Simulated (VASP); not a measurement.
# LaAs (Fm-3m) in VASP: a series of runs, part 3 of 3

VASP 6.6.1. Earlier steps stand in the parts before.

## 4. Single point, r2SCAN

This run uses another cell than the first one, of 31.27 Å³/atom.

POSCAR reads:

```
LaAs
1.0
    0.0000000000      3.1505416072      3.1505416072
    3.1505416072      0.0000000000      3.1505416072
    3.1505416072      3.1505416072      0.0000000000
La As
1 1
Direct
    0.5000000000      0.5000000000      0.5000000000
    0.0000000000      0.0000000000      0.0000000000
```

INCAR.step1 reads:

```
PREC     = Accurate       # precision mode
ENCUT    = 520            # plane-wave cutoff, eV
ISMEAR   = -1             # smearing method
SIGMA    = 0.15           # smearing width, eV
LREAL    = False          # projectors in reciprocal space
LASPH    = True           # aspherical terms in the spheres
NELM     = 80             # most SCF steps
NBANDS   = 15             # bands
GGA      = PE             # functional
ALGO     = Normal         # electronic algorithm
EDIFF    = 1E-4           # SCF threshold, eV
LWAVE    = True           # write WAVECAR
LCHARG   = False          # write CHGCAR
```

INCAR.step2 reads:

```
PREC     = Accurate       # precision mode
ENCUT    = 520            # plane-wave cutoff, eV
EDIFF    = 1E-6           # SCF threshold, eV
ISMEAR   = -1             # smearing method
SIGMA    = 0.15           # smearing width, eV
LREAL    = False          # projectors in reciprocal space
LASPH    = True           # aspherical terms in the spheres
NELM     = 80             # most SCF steps
ALGO     = Normal         # electronic algorithm
ISIF     = 2              # what is computed and relaxed
LWAVE    = False          # write WAVECAR
LCHARG   = False          # write CHGCAR
METAGGA  = R2SCAN         # meta-GGA
LMIXTAU  = True         
NBANDS   = 15             # bands
ISTART   = 1
```

KPOINTS reads:

```
Automatic mesh
0
Gamma
  8 8 8
```

Potentials or basis: VASP PAW PBE potentials, release 64 (La, As).

On the command line:

```bash
> cat potpaw_PBE.64/La/POTCAR potpaw_PBE.64/As/POTCAR > POTCAR
> cp INCAR.step1 INCAR
> mpirun -np 1 vasp_std > vasp.out
> cp INCAR.step2 INCAR
> mpirun -np 1 vasp_std > vasp.out
```

OUTCAR:

```text
PREC = Accurate
   ENCUT = 520
   EDIFF = 1E-6
   ISMEAR = -1
   LREAL = False
   LASPH = True
   NELM = 80
   ISIF = 2
   METAGGA = R2SCAN
   ISTART = 1

 ion  position               nearest neighbor table
   1  0.500  0.500  0.500-   2 3.15   2 3.15   2 3.15   2 3.15   2 3.15   2 3.15
   2  0.000  0.000  0.000-   1 3.15   1 3.15   1 3.15   1 3.15   1 3.15   1 3.15

  LATTYP: Found a face centered cubic cell.
 ALAT       =     6.3010832144

  Lattice vectors:

 A1 = (   0.0000000000,   3.1505416072,   3.1505416072)
 A2 = (   3.1505416072,   0.0000000000,   3.1505416072)
 A3 = (   3.1505416072,   3.1505416072,   0.0000000000)

Analysis of symmetry for initial positions (statically):
=====================================================================
 Subroutine PRICEL returns:
 Original cell was already a primitive cell.

 Routine SETGRP: Setting up the symmetry group for a
 face centered cubic supercell.

 Subroutine GETGRP returns: Found 48 space group operations
 (whereof 48 operations were pure point group operations)
 out of a pool of 48 trial point group operations.

The static configuration has the point symmetry O_h .
[... 174 lines left out ...]
      5      -4.7762      2.00000
      6       5.3913      1.48302
      7       5.3913      1.48301
      8       5.3913      1.48301
      9       7.2403      0.00003
     10       7.2403      0.00003
     11       7.2403      0.00003
     12       7.9458      0.00000
     13       7.9787      0.00000
     14       7.9787      0.00000
[... 401 lines left out ...]
      2     -11.6075      2.00000
      3     -11.3648      2.00000
      4     -11.3033      2.00000
      5      -3.9035      2.00000
      6       2.8748      2.00000
      7       3.9042      1.99997
      8       3.9076      1.99996
      9       7.7178      0.00000
     10       7.8653      0.00000
     11       8.1163      0.00000
     12       8.2233      0.00000
     13       8.2678      0.00000
     14       8.3197      0.00000
     15       8.3665      0.00000

 [... further k-points ...]

------------------------ aborting loop because EDIFF is reached ----------------------------------------

  FORCE on cell =-STRESS in cart. coord.  units (eV):
  Direction    XX          YY          ZZ          XY          YZ          ZX
  --------------------------------------------------------------------------------------
  -------------------------------------------------------------------------------------
  Total       -1.2399882     -1.2399882     -1.2399882      0.0000000      0.0000000     -0.0000000
  in kB      -31.7645330    -31.7645330    -31.7645330      0.0000000      0.0000000     -0.0000000
  external PRESSURE =     -31.7645330 kB  Pullay stress =       0.0000000 kB

 VOLUME and BASIS-vectors are now :
 -----------------------------------------------------------------------------
  energy-cutoff  :      520.00
  volume of cell :       62.54
      direct lattice vectors                 reciprocal lattice vectors
     0.000000000  3.150541607  3.150541607    -0.158702872  0.158702872  0.158702872
     3.150541607  0.000000000  3.150541607     0.158702872 -0.158702872  0.158702872
     3.150541607  3.150541607  0.000000000     0.158702872  0.158702872 -0.158702872

 POSITION                                       TOTAL-FORCE (eV/Angst)
 -----------------------------------------------------------------------------------
      3.15054      3.15054      3.15054         0.000000      0.000000      0.000000
      0.00000      0.00000      0.00000         0.000000     -0.000000     -0.000000
 -----------------------------------------------------------------------------------
    total drift:                                0.000000      0.000000      0.000000

  FREE ENERGIE OF THE ION-ELECTRON SYSTEM (eV)
  ---------------------------------------------------
  free  energy   TOTEN  =       -48.1206981928 eV

  energy  without entropy=      -48.1063737466  energy(sigma->0) =      -48.11353597
```

OUTCAR.step1:

```text
PREC = Accurate
   ENCUT = 520
   ISMEAR = -1
   LREAL = False
   LASPH = True
[... 653 lines left out ...]
      3.15054      3.15054      3.15054        -0.000000      0.000000     -0.000000
      0.00000      0.00000      0.00000         0.000000     -0.000000      0.000000
 -----------------------------------------------------------------------------------
    total drift:                                0.000000      0.000000      0.000000

  FREE ENERGIE OF THE ION-ELECTRON SYSTEM (eV)
  ---------------------------------------------------
  free  energy   TOTEN  =       -12.6799995205 eV

  energy  without entropy=      -12.6560438188  energy(sigma->0) =      -12.66802167
```

Run time: 4.7 min. Hardware: 1 thread of Intel Xeon 8259CL, shared host; peak memory 0.24 GiB.

What came out:

- Free energy: -48.1207 eV
- Pressure: -3.2 GPa
- Band gap on the k mesh: 0.18 eV (least direct gap 0.55 eV)

Caveat: the cell stands under tension; semilocal functionals underestimate gaps, and a narrow one can read as zero; the PAW data sets were made with another functional, which shifts forces and pressure a little; spin-orbit coupling is left out, which moves the levels of the heavy elements.

## 5. Single point, r2SCAN

This run uses another cell than the first one, of 32.00 Å³/atom.

POSCAR reads:

```
LaAs
1.0
    0.0000000000      3.1747774951      3.1747774951
    3.1747774951      0.0000000000      3.1747774951
    3.1747774951      3.1747774951      0.0000000000
La As
1 1
Direct
    0.5000000000      0.5000000000      0.5000000000
    0.0000000000      0.0000000000      0.0000000000
```

INCAR.step1 reads:

```
  ALGO = Normal
  EDIFF = 1E-4
  ENCUT = 520
  GGA = PE
  ISMEAR = -1
  LASPH = T
  LCHARG = F
  LREAL = F
  LWAVE = T
  NBANDS = 15
  NELM = 100
  PREC = Accurate
  SIGMA = 0.15
```

INCAR.step2 reads:

```
  ALGO = Normal
  EDIFF = 1E-6
  ENCUT = 520
  ISIF = 2
  ISMEAR = -1
  ISTART = 1
  LASPH = T
  LCHARG = F
  LMIXTAU = T
  LREAL = F
  LWAVE = F
  METAGGA = R2SCAN
  NBANDS = 15
  NELM = 100
  PREC = Accurate
  SIGMA = 0.15
```

KPOINTS reads:

```
k-points
0
Gamma
  8 8 8
```

Potentials or basis: VASP PAW PBE potentials, release 64 (La, As).

On the command line:

```bash
> cat potpaw_PBE.64/La/POTCAR potpaw_PBE.64/As/POTCAR > POTCAR
> cp INCAR.step1 INCAR
> mpirun -np 1 vasp_std > vasp.out
> cp INCAR.step2 INCAR
> mpirun -np 1 vasp_std > vasp.out
```

OUTCAR:

```text
EDIFF = 1E-6
   ENCUT = 520
   ISIF = 2
   ISMEAR = -1
   ISTART = 1
   LASPH = T
   LREAL = F
   METAGGA = R2SCAN
   NELM = 100
   PREC = Accurate

 ion  position               nearest neighbor table
   1  0.500  0.500  0.500-   2 3.17   2 3.17   2 3.17   2 3.17   2 3.17   2 3.17
   2  0.000  0.000  0.000-   1 3.17   1 3.17   1 3.17   1 3.17   1 3.17   1 3.17

  LATTYP: Found a face centered cubic cell.
 ALAT       =     6.3495549902

  Lattice vectors:

[... 620 lines left out ...]

  FORCE on cell =-STRESS in cart. coord.  units (eV):
  Direction    XX          YY          ZZ          XY          YZ          ZX
  --------------------------------------------------------------------------------------
  -------------------------------------------------------------------------------------
  Total       -1.7611385     -1.7611385     -1.7611385      0.0000000      0.0000000     -0.0000000
  in kB      -44.0894024    -44.0894024    -44.0894024      0.0000000      0.0000000     -0.0000000
  external PRESSURE =     -44.0894024 kB  Pullay stress =       0.0000000 kB

 VOLUME and BASIS-vectors are now :
 -----------------------------------------------------------------------------
  energy-cutoff  :      520.00
  volume of cell :       64.00
      direct lattice vectors                 reciprocal lattice vectors
     0.000000000  3.174777495  3.174777495    -0.157491352  0.157491352  0.157491352
     3.174777495  0.000000000  3.174777495     0.157491352 -0.157491352  0.157491352
     3.174777495  3.174777495  0.000000000     0.157491352  0.157491352 -0.157491352

 POSITION                                       TOTAL-FORCE (eV/Angst)
 -----------------------------------------------------------------------------------
      3.17478      3.17478      3.17478         0.000000     -0.000000      0.000000
      0.00000      0.00000      0.00000        -0.000000      0.000000     -0.000000
 -----------------------------------------------------------------------------------
    total drift:                                0.000000     -0.000000      0.000000

  FREE ENERGIE OF THE ION-ELECTRON SYSTEM (eV)
  ---------------------------------------------------
  free  energy   TOTEN  =       -48.0862638492 eV

  energy  without entropy=      -48.0725931020  energy(sigma->0) =      -48.07942848
```

OUTCAR.step1:

```text
EDIFF = 1E-4
   ENCUT = 520
   GGA = PE
   ISMEAR = -1
   LASPH = T
   LREAL = F
[... 651 lines left out ...]
 -----------------------------------------------------------------------------------
      3.17478      3.17478      3.17478        -0.000000     -0.000000      0.000000
      0.00000      0.00000      0.00000         0.000000      0.000000     -0.000000
 -----------------------------------------------------------------------------------
    total drift:                                0.000000      0.000000      0.000000

  FREE ENERGIE OF THE ION-ELECTRON SYSTEM (eV)
  ---------------------------------------------------
  free  energy   TOTEN  =       -12.6468086183 eV

  energy  without entropy=      -12.6233846115  energy(sigma->0) =      -12.63509661
```

Run time: 4.1 min. Hardware: 1 thread of Intel Xeon 8259CL, shared host; peak memory 0.24 GiB.

Results:

```yaml
Free_energy: -48.0863 eV
Pressure: -4.4 GPa
Band_gap_on_the_k_mesh: 0.23 eV (least direct gap 0.60 eV)
```

Levels at points of the mesh, in eV from the valence-band top:
```tsv
k point	band 4	band 5	band 6	band 7	band 8	band 9	band 10	band 11	band 12	band 13
(0.00, 0.00, 0.00)	-16.71	-10.11	0.00	0.00	0.00	1.85	1.85	1.85	2.48	2.56
(0.50, 0.00, 0.00)	-16.74	-9.06	-3.04	-1.68	-1.68	2.38	2.59	2.59	2.79	2.79
(0.50, 0.50, 0.00)	-16.83	-9.75	-1.38	-0.38	-0.38	0.23	2.68	2.71	2.76	2.76
```

Caveat: the cell stands under tension; semilocal functionals underestimate gaps, and a narrow one can read as zero; the PAW data sets were made with another functional, which shifts forces and pressure a little; spin-orbit coupling is left out, which moves the levels of the heavy elements.

## 6. Summary

```tsv
cell	gap on the mesh (eV)	pressure (GPa)
a = 4.385 Å, angles 60.0°, 2 atoms	0.08	-0.3
a = 4.421 Å, angles 60.0°, 2 atoms	0.13	-1.8
a = 4.456 Å, angles 60.0°, 2 atoms	0.18	-3.2
a = 4.490 Å, angles 60.0°, 2 atoms	0.23	-4.4
```

Alike in all rows: task single point; level r2SCAN; potentials or basis VASP PAW PBE potentials, release 64 (La, As); no spin polarisation; k mesh 8 × 8 × 8; cutoff (eV) 520; smearing fermi-dirac 0.15 eV.

Caveats: semilocal functionals underestimate gaps, and a narrow one can read as zero; the PAW data sets were made with another functional, which shifts forces and pressure a little; spin-orbit coupling is left out, which moves the levels of the heavy elements; the cell stands under tension (at least some runs); the smearing spreads over this small gap (at least some runs).

Absolute energies hang on the potentials; compare differences alone.
